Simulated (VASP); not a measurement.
# VASP 6.6.1 run: TlF

INCAR

```
SIGMA = 0.02
LREAL = .FALSE.
NSW = 0
ISMEAR = -1
IBRION = -1
EDIFF = 1E-7
ISPIN = 2
LASPH = .TRUE.
PREC = Accurate
METAGGA = MBJ
ISIF = 2
AMIX = 0.1
ENCUT = 520
LCHARG = .FALSE.
NELM = 120
MAGMOM = 3 3
LWAVE = .FALSE.
NBANDS = 17
```

KPOINTS

```
KPOINTS created by Atomic Simulation Environment
0
Gamma
8 8 8
0 0 0
```

POSCAR

```
Tl F
 1.0000000000000000
     0.0272879304000000    2.7563566042000001    2.7563566042000001
     2.7563566042000001    0.0272879304000000    2.7563566042000001
     2.7836445346000001    2.7836445346000001    0.0000000000000000
 Tl  F
   1   1
Cartesian
  0.0000000000000000  0.0000000000000000  0.0000000000000000
  2.7836445346000001  2.7836445346000001  2.7563566042000001
```

The recommended PBE PAW datasets give the neutral cell 20 valence electrons.

Command

```
mpirun -np 1 vasp_std
```

OSZICAR

```
N       E                     dE             d eps       ncg     rms          rms(c)
DAV:   1     0.123979535060E+04    0.12398E+04   -0.11012E+04  6676   0.110E+03
DAV:   2     0.113564185808E+04   -0.10415E+03   -0.10105E+03  7362   0.261E+02
DAV:   3     0.113281887739E+04   -0.28230E+01   -0.28152E+01  8019   0.397E+01
DAV:   4     0.113280551139E+04   -0.13366E-01   -0.13365E-01  8124   0.301E+00
DAV:   5     0.113280537644E+04   -0.13494E-03   -0.13494E-03  8189   0.302E-01    0.223E+01
DAV:   6     0.113183712869E+04   -0.96825E+00   -0.66473E+00  6538   0.246E+01    0.128E+01
DAV:   7     0.112273042309E+04   -0.91067E+01   -0.10032E+00  6700   0.738E+00    0.130E+01
DAV:   8     0.112003681529E+04   -0.26936E+01   -0.11359E+00  6490   0.793E+00    0.865E+00
DAV:   9     0.111601464195E+04   -0.40222E+01   -0.95332E-01  6659   0.777E+00    0.482E+00
DAV:  10     0.111602966705E+04    0.15025E-01   -0.16121E-01  6701   0.288E+00    0.398E+00
...
DAV:  85     0.111656072030E+04   -0.37776E-02   -0.41239E-04  6572   0.120E-01    0.541E-02
DAV:  86     0.111656385690E+04    0.31366E-02   -0.84113E-05  7023   0.590E-02    0.412E-02
DAV:  87     0.111656661643E+04    0.27595E-02   -0.68707E-05  6624   0.535E-02    0.394E-02
DAV:  88     0.111657647098E+04    0.98545E-02   -0.19620E-04  6472   0.893E-02    0.313E-02
DAV:  89     0.111657635876E+04   -0.11222E-03   -0.14876E-04  6667   0.739E-02    0.250E-02
DAV:  90     0.111657715161E+04    0.79285E-03   -0.14479E-05  6948   0.242E-02    0.154E-02
DAV:  91     0.111657942978E+04    0.22782E-02   -0.18105E-05  6564   0.276E-02    0.779E-03
DAV:  92     0.111658084580E+04    0.14160E-02   -0.72237E-06  7252   0.162E-02    0.495E-03
DAV:  93     0.111658254571E+04    0.16999E-02   -0.86549E-06  6531   0.178E-02    0.241E-03
   1 F= 0.11165825E+04 E0= 0.11165825E+04  d E =-.476017E-12  mag=    -0.0000
```

Standard output (part)

```
POSCAR found type information on POSCAR TlF
 POSCAR found :  2 types and       2 ions
 LDA part: xc-table for (None), standard interpolation
 POSCAR, INCAR and KPOINTS ok, starting setup
 WAVECAR not read
 entering main loop
 hard stop encountered!  aborting job ...
|     The electronic self-consistency was not achieved in the given           |
|     number of steps (NELM). The forces and other quantities evaluated       |
|     might not be reliable so examine the results carefully. If you find     |
|     spurious results, we suggest increasing NELM, if you were close to      |
|     convergence or switching to a different ALGO or adjusting the           |
|     density mixing parameters otherwise.                                    |
 soft stop encountered!  aborting job ...
 deleting file STOPCAR
```

It was cut off at its time limit.

The run took about 15 min on one core of a shared host (Intel Xeon Platinum 8488C) and held 0.28 GiB at most.
